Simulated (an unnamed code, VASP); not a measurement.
# MgO2: VASP beside the unnamed code

Wanted: the spread between two codes on one cell, functional and k mesh. The cell is taken from a series of runs on this material, whose earlier steps may have relaxed, scaled, displaced or heated it; both programs get it as it stands.

Program: the unnamed code. Level of theory: plane waves, with VASP 6.6.1 beside it; PBE. Results are calculated unless marked as measured.

### Step 1. Set-up

Symmetry: R-3m, No. 166, trigonal system. The conventional cell has a = 3.210 Å, b = 3.210 Å, c = 10.482 Å, α = 90.00°, β = 90.00°, γ = 120.00°. Mg has 6 O at 2.11 Å nearest. O has 1 O at 1.49 Å and 3 Mg at 2.11 Å nearest. Farther neighbours and most contacts between anions are not listed.

### Step 2. The unnamed code: relaxation of cell and atoms, PBE

The unnamed code runs on its default PAW (the set named soft_2) files.

The relaxed volume is the usual yardstick between codes: in a stiff, nearly cubic crystal its relative difference is about their pressure difference at one cell divided by the bulk modulus.

File input.yaml:

```yaml
crystal:
  lattice:
    - [1.604761016, 0.9265092046, 3.4939788749]
    - [-1.604761016, 0.9265092046, 3.4939788749]
    - [0.0, -1.8530184092, 3.4939788749]
  atoms:
    - { symbol: Mg, position: [0.0, 0.0, 0.0] }
    - { symbol: O, position: [0.571214, 0.571214, 0.571214] }
    - { symbol: O, position: [0.428786, 0.428786, 0.428786] }
kpoints:
  mp_grid: { grid: [6, 6, 6] }
scf:
  occupations: { method: fixed }
hamiltonian:
  xc: pbe
relax:
  f_tol: 0.015
  max_steps: 80
  cell: {}
output:
  forces: true
```

The run is started by

```bash
$ dft run input.yaml --threads 2 --pin off --max-ram 4096MiB --backend cpu --events-out ev --progress --plain --runs-dir out
```

Numbers of over 12 decimals in the logs are rounded to 6 here.

What it wrote:

```text
Engine: dft, aarch64-unknown-linux-gnu
Pseudopotentials: kind: paw
Pseudopotential: Mg, paw, valence charge 10, recommended cutoff 420 eV (normal), Mg.paw
Pseudopotential: O, paw, valence charge 6, recommended cutoff 420 eV (normal), O.paw
Functional definition: PBE
  parameter kappa = 0.804
  parameter beta = 0.066725
  exchange = pbe_x(kappa = kappa, mu = beta*pi^2/3)
  correlation = pbe_c(beta = beta)
Crystal: 3 atoms, lattice volume = 31.170 Å³
Basis set: ecut = 420 eV, 617 PW (Γ), exchange–correlation on 54×54×54 points (8 copies of the dense FFT grid, shifted against one another)
Bands: 15, of which v1, the nominal top of the filled ones, is band 11 counted from 1 (10 counted from 0)
Symmetry: 12 space group operations
Space group: R-3m (ITA 166), of the structure as read, at distance tolerance 3.1e-5 Å
k-points: 32 of 216
Non-local potential: Mg, projectors of the file, l = 0: 3, l = 1: 2, l = 2: 1
Non-local potential: O, projectors of the file, l = 0: 2, l = 1: 2, l = 2: 1
PAW form: soft (Blöchl's): semilocal exchange-correlation on the pseudo side does not see the compensation charge
PAW one-centre angular grid: Mg, 110 points (default); XC on 64 Gauss nodes
PAW one-centre angular grid: O, 110 points (default); XC on 64 Gauss nodes
Initial density: superposition of atomic densities (neutral atoms: chi_scale 0, normalization atom), corrected by the library's trained network
Initial wavefunctions: pseudopotential atomic-orbital guess
Functional: x = pbe(κ = 0.804, μ = 0.219515), c = pbe(β = 0.066725)
SCF iter   1: F=—  HF=-3058.570718 eV  |F-HF|=—  |Δ(HF+E_count)|=         —  Δρ=4.85e-3  dr2=4.29e-3  ethr=1.77e-3  ⟨swp⟩=4.2  Hψ=2276  notcnv=0  defer=49
preconditioner: auto → none  [insulator: Δε(μ)=2.365 eV  Ē_g=16.323 eV  n_scr=14 (ndim 8)  ℏωp=24.9 eV  f_vac=0.038  ε∞_Penn≈3.3]
SCF iter   2: F=—  HF=-3058.570370 eV  |F-HF|=—  |Δ(HF+E_count)|=   3.48e-4  Δρ=2.41e-3  dr2=5.31e-4  ethr=1.95e-5  ⟨swp⟩=2.1  Hψ=959  notcnv=0  defer=64
SCF iter   3: F=—  HF=-3058.570642 eV  |F-HF|=—  |Δ(HF+E_count)|=   2.72e-4  Δρ=7.72e-4  dr2=9.35e-5  ethr=2.42e-6  ⟨swp⟩=2.1  Hψ=774  notcnv=0  defer=64
SCF iter   4: F=—  HF=-3058.570719 eV  |F-HF|=—  |Δ(HF+E_count)|=   7.70e-5  Δρ=1.96e-4  dr2=5.12e-6  ethr=4.25e-7  ⟨swp⟩=2.1  Hψ=721  notcnv=0  defer=63
SCF iter   5: F=—  HF=-3058.570724 eV  |F-HF|=—  |Δ(HF+E_count)|=   5.34e-6  Δρ=3.83e-5  dr2=1.80e-7  ethr=2.33e-8  ⟨swp⟩=2.0  Hψ=704  notcnv=0  defer=64
SCF iter   6: F=-3058.570725 eV  HF=-3058.570725 eV  |F-HF|=1.26e-8  |Δ(HF+E_count)|=   5.29e-7  Δρ=5.88e-6  dr2=5.16e-9  ethr=4.55e-10  ⟨swp⟩=4.0  Hψ=1532  notcnv=0
SCF 1 converged in 6 iterations: F = -3058.570725 eV  dr2 = 5.16e-9
  greatest PAW one-centre occupation: 1.000 electrons in one spin orbital (limit 2), on the Mg atom at site 0 (counted from 0), in its partial waves of l = 0
relax step   1: F+E_penalty+E_count = -3058.57072462 eV  Δ(F+E_penalty+E_count) = +0.000e0 eV  max|allowed force component| = 6.919e-2 eV/Å  Δτ_max = 0.0000 Å  P = -0.629 GPa  Ω = 31.170 Å³  (6 SCF iters, dr2 threshold 1.00e-7 eV, accepted)
[...]
relax step   2: F+E_penalty+E_count = -3058.57127863 eV  Δ(F+E_penalty+E_count) = -5.540e-4 eV  max|allowed force component| = 3.835e-2 eV/Å  Δτ_max = 0.0004 Å  P = -0.324 GPa  Ω = 31.106 Å³  energy of the carried Pulay correction = +3.164e-4 eV  (3 SCF iters, dr2 threshold 3.00e-7 eV, accepted)
[...]
relax step   3: F+E_penalty+E_count = -3058.57174684 eV  Δ(F+E_penalty+E_count) = -4.682e-4 eV  max|allowed force component| = 2.508e-4 eV/Å  Δτ_max = 0.0010 Å  P = +0.007 GPa  Ω = 31.031 Å³  energy of the carried Pulay correction = +6.891e-4 eV  (4 SCF iters, dr2 threshold 3.00e-7 eV, accepted)
[...]
relax step   4: F+E_penalty+E_count = -3058.57092805 eV  Δ(F+E_penalty+E_count) = +8.188e-4 eV  max|allowed force component| = 9.730e-5 eV/Å  Δτ_max = 0.0000 Å  P = -0.035 GPa  Ω = 31.031 Å³  stress off target by 3.17e-1 GPa  SCF on the basis re-selected at this cell (its energy is not comparable with the rows above)  (6 SCF iters)
[...]
relax step   5: F+E_penalty+E_count = -3058.57085389 eV  Δ(F+E_penalty+E_count) = +7.416e-5 eV  max|allowed force component| = 4.869e-3 eV/Å  Δτ_max = 0.0009 Å  P = +0.030 GPa  Ω = 31.032 Å³  energy of the carried Pulay correction = -1.127e-4 eV  (4 SCF iters, dr2 threshold 2.52e-7 eV, accepted)
[...]
relax step   6: F+E_penalty+E_count = -3058.57087690 eV  Δ(F+E_penalty+E_count) = -2.301e-5 eV  max|allowed force component| = 1.769e-4 eV/Å  Δτ_max = 0.0002 Å  P = -0.000 GPa  Ω = 31.035 Å³  energy of the carried Pulay correction = -9.581e-5 eV  (3 SCF iters, dr2 threshold 5.90e-8 eV, accepted)
[...]
relax step   7: F+E_penalty+E_count = -3058.57099948 eV  Δ(F+E_penalty+E_count) = -1.226e-4 eV  max|allowed force component| = 5.828e-5 eV/Å  Δτ_max = 0.0000 Å  P = +0.002 GPa  Ω = 31.035 Å³  stress off target by 8.99e-3 GPa  SCF on the basis re-selected at this cell (its energy is not comparable with the rows above)  (4 SCF iters)
basis re-selected at this cell: Δ(F+E_penalty+E_count) = -1.226e-4 eV, ΔP = +0.003 GPa vs the last step (what re-selecting the basis moved, of the pressure what is left beyond the Pulay correction that the steps carried, after the strain that the cell walked since its last selection, with what the two solves' SCF thresholds leave and, on support functions, any second-order correction that the steps lacked; it is no m [...]
SCF converged after 4 iterations
Free energy (F): -3058.570999 eV
Harris-Foulkes:  -3058.570999 eV  (|F-HF|=7.28e-12)
Internal energy: -3058.570999 eV  (E = F + TS)
E sigma→0 (E₀):  -3058.570999 eV
Fermi energy:    6.459365 eV
--- Per-component energies (eV) ---
  E_band       = -353.652819
  E_kinetic    = 426.624418
  E_local      = -2141.793166  (includes V_loc(G=0)·N_el)
  E_nonlocal   = 191.555751
  E_hartree    = 747.025958
  E_xc         = -176.957975
  E_vxc        = -226.190426  (∫ρ·V_xc dr)
  E_paw        = -607.584315  (= ΣΔE_a)
  E_vpaw       = -97.906273  (= ΣTr[D̂ρ^β])
  E_aug_tail   = 0.004919  (compensation charges beyond the density's cutoff)
  E_ewald      = -1497.446589
  E_smearing   = -0.000000  (= −TS)
  E_closure    = 0.000000  (closes the sum)
  Σ components = -3058.570999   (vs F -3058.570999, Δ=0.00e0)
--- Forces (eV/Å), atoms counted from 1 ---
  atom   1  Mg     0.00000000     0.00000000     0.00000000
  atom   2  O     -0.00000000     0.00000000    -0.00005828
  atom   3  O      0.00000000    -0.00000000     0.00005828
  max |Σ_I F_I| component: 2.31e-18 eV/Å
--- Stress (GPa, compression-positive) ---
        0.007944       0.000000       0.000000
        0.000000       0.007944      -0.000000
        0.000000      -0.000000      -0.008990
  P = ⅓ Tr σ = 0.0023 GPa (0.023 kbar)
--- Relaxed structure (5 steps of the walk, 5 accepted, 2 SCFs on fresh bases) ---
  F+E_penalty+E_count = -3058.57099948 eV   max|allowed force component| = 5.828e-5 eV/Å   (the final SCF, on the basis selected at the relaxed cell)
  cell:  # Å, volume = 31.0346 Å³
    - [1.602874, 0.925419, 3.487044]
    - [-1.602874, 0.925419, 3.487044]
    - [0, -1.850839, 3.487044]
  atoms:
    - { symbol: Mg, position: [0, 0, 0] }
    - { symbol: O, position: [0.571151, 0.571151, 0.571151] }
    - { symbol: O, position: [0.428849, 0.428849, 0.428849] }
```

Elapsed: 5.9 s, on 2 threads of Arm Neoverse N1, shared host; peak memory 0.28 GiB.

### Step 3. VASP: relaxation of cell and atoms, PBE

The same cell, functional and mesh now go to VASP, with its own data sets.

Lines of VASP's logs that name or quote its potential files are left out.

File INCAR:

```
  ALGO = Normal
  EDIFF = 1E-6
  EDIFFG = -0.015
  ENCUT = 600
  GGA = PE
  IBRION = 2
  ISIF = 3
  ISMEAR = 0
  LASPH = T
  LCHARG = F
  LREAL = F
  LWAVE = F
  NELM = 100
  NSW = 100
  PREC = Accurate
  SIGMA = 0.01
```

File POSCAR:

```
MgO2
1.0
    1.6047610160      0.9265092046      3.4939788749
   -1.6047610160      0.9265092046      3.4939788749
    0.0000000000     -1.8530184092      3.4939788749
Mg O
1 2
Direct
    0.0000000000      0.0000000000      0.0000000000
    0.5712140000      0.5712140000      0.5712140000
    0.4287860000      0.4287860000      0.4287860000
```

File KPOINTS:

```
k-points
0
Gamma
  6 6 6
```

PAW data sets: Mg and O (PBE family, release 64).

The run is started by

```bash
$ mpirun -np 1 vasp_std > vasp.out
```

What it wrote:

```text
[banner, memory and clock lines left out]
POSCAR found type information on POSCAR MgO
 POSCAR found :  2 types and       3 ions
 LDA part: xc-table for (Slater+PW92), standard interpolation
 POSCAR, INCAR and KPOINTS ok, starting setup
 FFT: planning ... GRIDC
 FFT: planning ... GRID_SOFT
 FFT: planning ... GRID
 WAVECAR not read
 entering main loop
N       E                     dE             d eps       ncg     rms          rms(c)
DAV:   1     0.668638926147E+02    0.66864E+02   -0.83204E+03   760   0.130E+03
DAV:   2    -0.142048977788E+02   -0.81069E+02   -0.74563E+02   922   0.244E+02
DAV:   3    -0.177515560680E+02   -0.35467E+01   -0.35309E+01   875   0.549E+01
DAV:   4    -0.177719159123E+02   -0.20360E-01   -0.20356E-01   740   0.448E+00
DAV:   5    -0.177720498295E+02   -0.13392E-03   -0.13392E-03   875   0.350E-01    0.849E+00
DAV:   6    -0.164772536334E+02    0.12948E+01   -0.28633E+00   770   0.155E+01    0.361E+00
DAV:   7    -0.163757224715E+02    0.10153E+00   -0.21482E-01   758   0.461E+00    0.172E+00
DAV:   8    -0.163742175321E+02    0.15049E-02   -0.60661E-02   719   0.289E+00    0.244E-01
DAV:   9    -0.163756659002E+02   -0.14484E-02   -0.12818E-02   770   0.989E-01    0.946E-02
DAV:  10    -0.163756953992E+02   -0.29499E-04   -0.95681E-04   755   0.297E-01    0.384E-02
DAV:  11    -0.163757548630E+02   -0.59464E-04   -0.14857E-04   710   0.119E-01    0.645E-03
DAV:  12    -0.163757574727E+02   -0.26098E-05   -0.43205E-06   853   0.201E-02    0.288E-03
DAV:  13    -0.163757579133E+02   -0.44050E-06   -0.86830E-07   499   0.102E-02
   1 F= -.16375758E+02 E0= -.16375758E+02  d E =-.163758E+02
[...]
2 F= -.16376901E+02 E0= -.16376901E+02  d E =-.114263E-02
[...]
3 F= -.16376998E+02 E0= -.16376998E+02  d E =-.123987E-02
[...]
4 F= -.16376845E+02 E0= -.16376845E+02  d E =0.153158E-03
       N       E                     dE             d eps       ncg     rms          rms(c)
DAV:   1    -0.163774789507E+02   -0.63425E-03   -0.28972E-02   704   0.181E+00    0.151E-01
DAV:   2    -0.163771197237E+02    0.35923E-03   -0.14459E-03   761   0.381E-01    0.391E-02
DAV:   3    -0.163771069526E+02    0.12771E-04   -0.58522E-05   760   0.725E-02    0.127E-02
DAV:   4    -0.163771049490E+02    0.20036E-05   -0.43541E-06   788   0.252E-02    0.418E-03
DAV:   5    -0.163771048105E+02    0.13847E-06   -0.91830E-07   367   0.945E-03
   5 F= -.16377105E+02 E0= -.16377105E+02  d E =-.107025E-03
[... lines that VASP prints between these steps are left out, but for these:]
 reached required accuracy - stopping structural energy minimisation
```

From OUTCAR (step 3):

```text
 ion  position               nearest neighbor table
   1  0.000  0.000  0.000-   2 2.11   2 2.11   3 2.11   3 2.11   2 2.11   3 2.11
   2  0.571  0.571  0.571-   3 1.49   1 2.11   1 2.11   1 2.11
   3  0.429  0.429  0.429-   2 1.49   1 2.11   1 2.11   1 2.11

----------------------------------------------------------------------------------------

  volume of cell :      31.1696

  direct lattice vectors                    reciprocal lattice vectors
     1.604761016  0.926509205  3.493978875     0.311572873  0.179886682  0.095402218
    -1.604761016  0.926509205  3.493978875    -0.311572873  0.179886682  0.095402218
     0.000000000 -1.853018409  3.493978875     0.000000000 -0.359773364  0.095402218

 Following reciprocal coordinates:
            Coordinates               Weight
  0.000000  0.000000  0.000000      1.000000
  0.166667 -0.000000  0.000000      6.000000
  0.333333 -0.000000  0.000000      6.000000
  0.500000 -0.000000  0.000000      3.000000
  0.166667  0.166667  0.000000      6.000000
  0.333333  0.166667  0.000000     12.000000
  0.500000  0.166667  0.000000     12.000000
 -0.333333  0.166667 -0.000000     12.000000
 -0.166667  0.166667  0.000000      6.000000
  0.333333  0.333333  0.000000      6.000000
  0.500000  0.333333  0.000000     12.000000
 -0.333333  0.333333  0.000000      6.000000
  0.500000  0.500000  0.000000      3.000000
  0.166667  0.166667  0.166667      2.000000
  0.333333  0.166667  0.166667      6.000000
  0.500000  0.166667  0.166667      6.000000
 -0.333333  0.166667  0.166667      6.000000
 -0.166667  0.166667  0.166667      6.000000
  0.333333  0.333333  0.166667      6.000000
  0.500000  0.333333  0.166667     12.000000
 -0.333333  0.333333  0.166667     12.000000
 -0.166667  0.333333  0.166667     12.000000
  0.500000  0.500000  0.166667      6.000000
 -0.333333  0.500000  0.166667     12.000000
 [... further k-points ...]
[...]
2     -12.1103      2.00000
      3      -4.1569      2.00000
      4      -2.6053      2.00000
      5      -1.2868      2.00000
      6       1.3530      2.00000
      7       1.4384      2.00000
      8       7.0765      0.00000
      9      11.6871      0.00000
     10      13.5513      0.00000
     11      15.7703      0.00000

 k-point     9 :      -0.1667    0.1667    0.0000
  band No.  band energies     occupation
      1     -18.2632      2.00000
      2     -11.9395      2.00000
      3      -4.5646      2.00000
      4      -1.8397      2.00000
      5      -1.0089      2.00000
      6       1.3571      2.00000
      7       1.6989      2.00000
      8       7.4208      0.00000
      9       9.9508      0.00000
     10      14.4545      0.00000
     11      16.6232      0.00000

 k-point    10 :       0.3333    0.3333    0.0000
  band No.  band energies     occupation
      1     -18.0791      2.00000
      2     -12.4174      2.00000
      3      -3.7245      2.00000
      4      -2.0440      2.00000
      5      -1.3583      2.00000
      6       0.8633      2.00000
      7       2.4658      2.00000
      8       6.5719      0.00000
      9      10.5365      0.00000
     10      13.6583      0.00000
     11      14.6417      0.00000

 k-point    11 :       0.5000    0.3333    0.0000
  band No.  band energies     occupation
      1     -17.9515      2.00000
      2     -12.4617      2.00000
      3      -3.4216      2.00000
      4      -2.4653      2.00000
      5      -1.7561      2.00000
      6       0.7792      2.00000
      7       2.2810      2.00000
      8       6.4917      0.00000
      9      11.5536      0.00000
     10      13.5559      0.00000
     11      15.0895      0.00000

 [... further k-points ...]

------------------------ aborting loop because EDIFF is reached ----------------------------------------

  FORCE on cell =-STRESS in cart. coord.  units (eV):
  Direction    XX          YY          ZZ          XY          YZ          ZX
  --------------------------------------------------------------------------------------
  augment    14.69463    14.69463     9.62886    -0.00000    -0.00000     0.00000
  -------------------------------------------------------------------------------------
  Total       -0.0103318     -0.0103318      0.0184823      0.0000000      0.0000000      0.0000000
  in kB       -0.5364303     -0.5364303      0.9596023      0.0000000      0.0000000      0.0000000
  external PRESSURE =      -0.0377528 kB  Pullay stress =       0.0000000 kB

 VOLUME and BASIS-vectors are now :
 -----------------------------------------------------------------------------
  energy-cutoff  :      600.00
  volume of cell :       30.86
      direct lattice vectors                 reciprocal lattice vectors
     1.598982593  0.923173031  3.484146755     0.312698839  0.180536759  0.095671439
    -1.598982593  0.923173031  3.484146755    -0.312698839  0.180536759  0.095671439
     0.000000000 -1.846346061  3.484146755     0.000000000 -0.361073517  0.095671439

 POSITION                                       TOTAL-FORCE (eV/Angst)
 -----------------------------------------------------------------------------------
      0.00000      0.00000      0.00000         0.000000      0.000000      0.000000
      0.00000      0.00000      5.97299         0.000000      0.000000     -0.004615
      0.00000      0.00000      4.47945         0.000000     -0.000000      0.004615
 -----------------------------------------------------------------------------------
    total drift:                                0.000000     -0.000000      0.000000

  FREE ENERGIE OF THE ION-ELECTRON SYSTEM (eV)
  ---------------------------------------------------
  free  energy   TOTEN  =       -16.3771048105 eV

  energy  without entropy=      -16.3771048105  energy(sigma->0) =      -16.37710481

 reached required accuracy - stopping structural energy minimisation

[... 13 further parts left out ...]
```

CONTCAR:

```
MgO2
   1.00000000000000
     1.5989825931311650    0.9231730306008908    3.4841467553273038
    -1.5989825931311650    0.9231730306008908    3.4841467553273038
     0.0000000000000000   -1.8463460612017817    3.4841467553273038
  Mg              O
     1     2
Direct
     0.0000000000000000    0.0000000000000000    0.0000000000000000
     0.5714447842167980    0.5714447842167980    0.5714447842167980
     0.4285552157832019    0.4285552157832019    0.4285552157832019
```

### Step 4. Differences

Known differences besides the potentials themselves: fixed occupations in the unnamed code, narrow Gaussian smearing in VASP; the data sets hold 22 valence electrons in the unnamed code (on its default PAW (the set named soft_2) files) and 14 in VASP; the cutoff is 420 eV in the unnamed code and 600 eV in VASP; the unnamed code adds a Pulay correction to the stress that steers its cell, VASP none. Total energies have different zeros and are not compared.

Both answers:

| quantity | unnamed code | VASP | difference |
| --- | --- | --- | --- |
| volume (Å³) | 31.03 | 30.86 | +0.57 % |
| edge a after relaxation, in the typed setting (Å) | 3.948 | 3.943 | +0.12 % |

### Step 5. What came out

| Property | Result |
| --- | --- |
| difference in volume (relaxation of cell and atoms, PBE) | 0.57 % |

What this shows: The difference in volume is 0.57 % (relaxation of cell and atoms, PBE), within the 1.2 % picked in this series as the mark of a large difference, as far as the stopping tolerances let one tell. The data sets hold unlike numbers of valence electrons (22 in the unnamed code and 14 in VASP), so part of the differences may come from the potentials. Such differences can come from data sets, numerical settings and the points named under the comparisons, not from the functional's error against experiment.

[Lines on the potential files, build, host, timing and source positions are cut from VASP's logs without a mark.]

[Logs are printed without paths, hosts, clocks, repeated set-up lines and the standing remarks that a program may print on its own settings, such as how far it seeks lower states.]

[Hosts, paths, dates, database ids (printed as entryN), source tags and the programs' standing remarks are cut or masked in the printed files.]

[VASP runs that did not converge can be left out without a line of their own.]
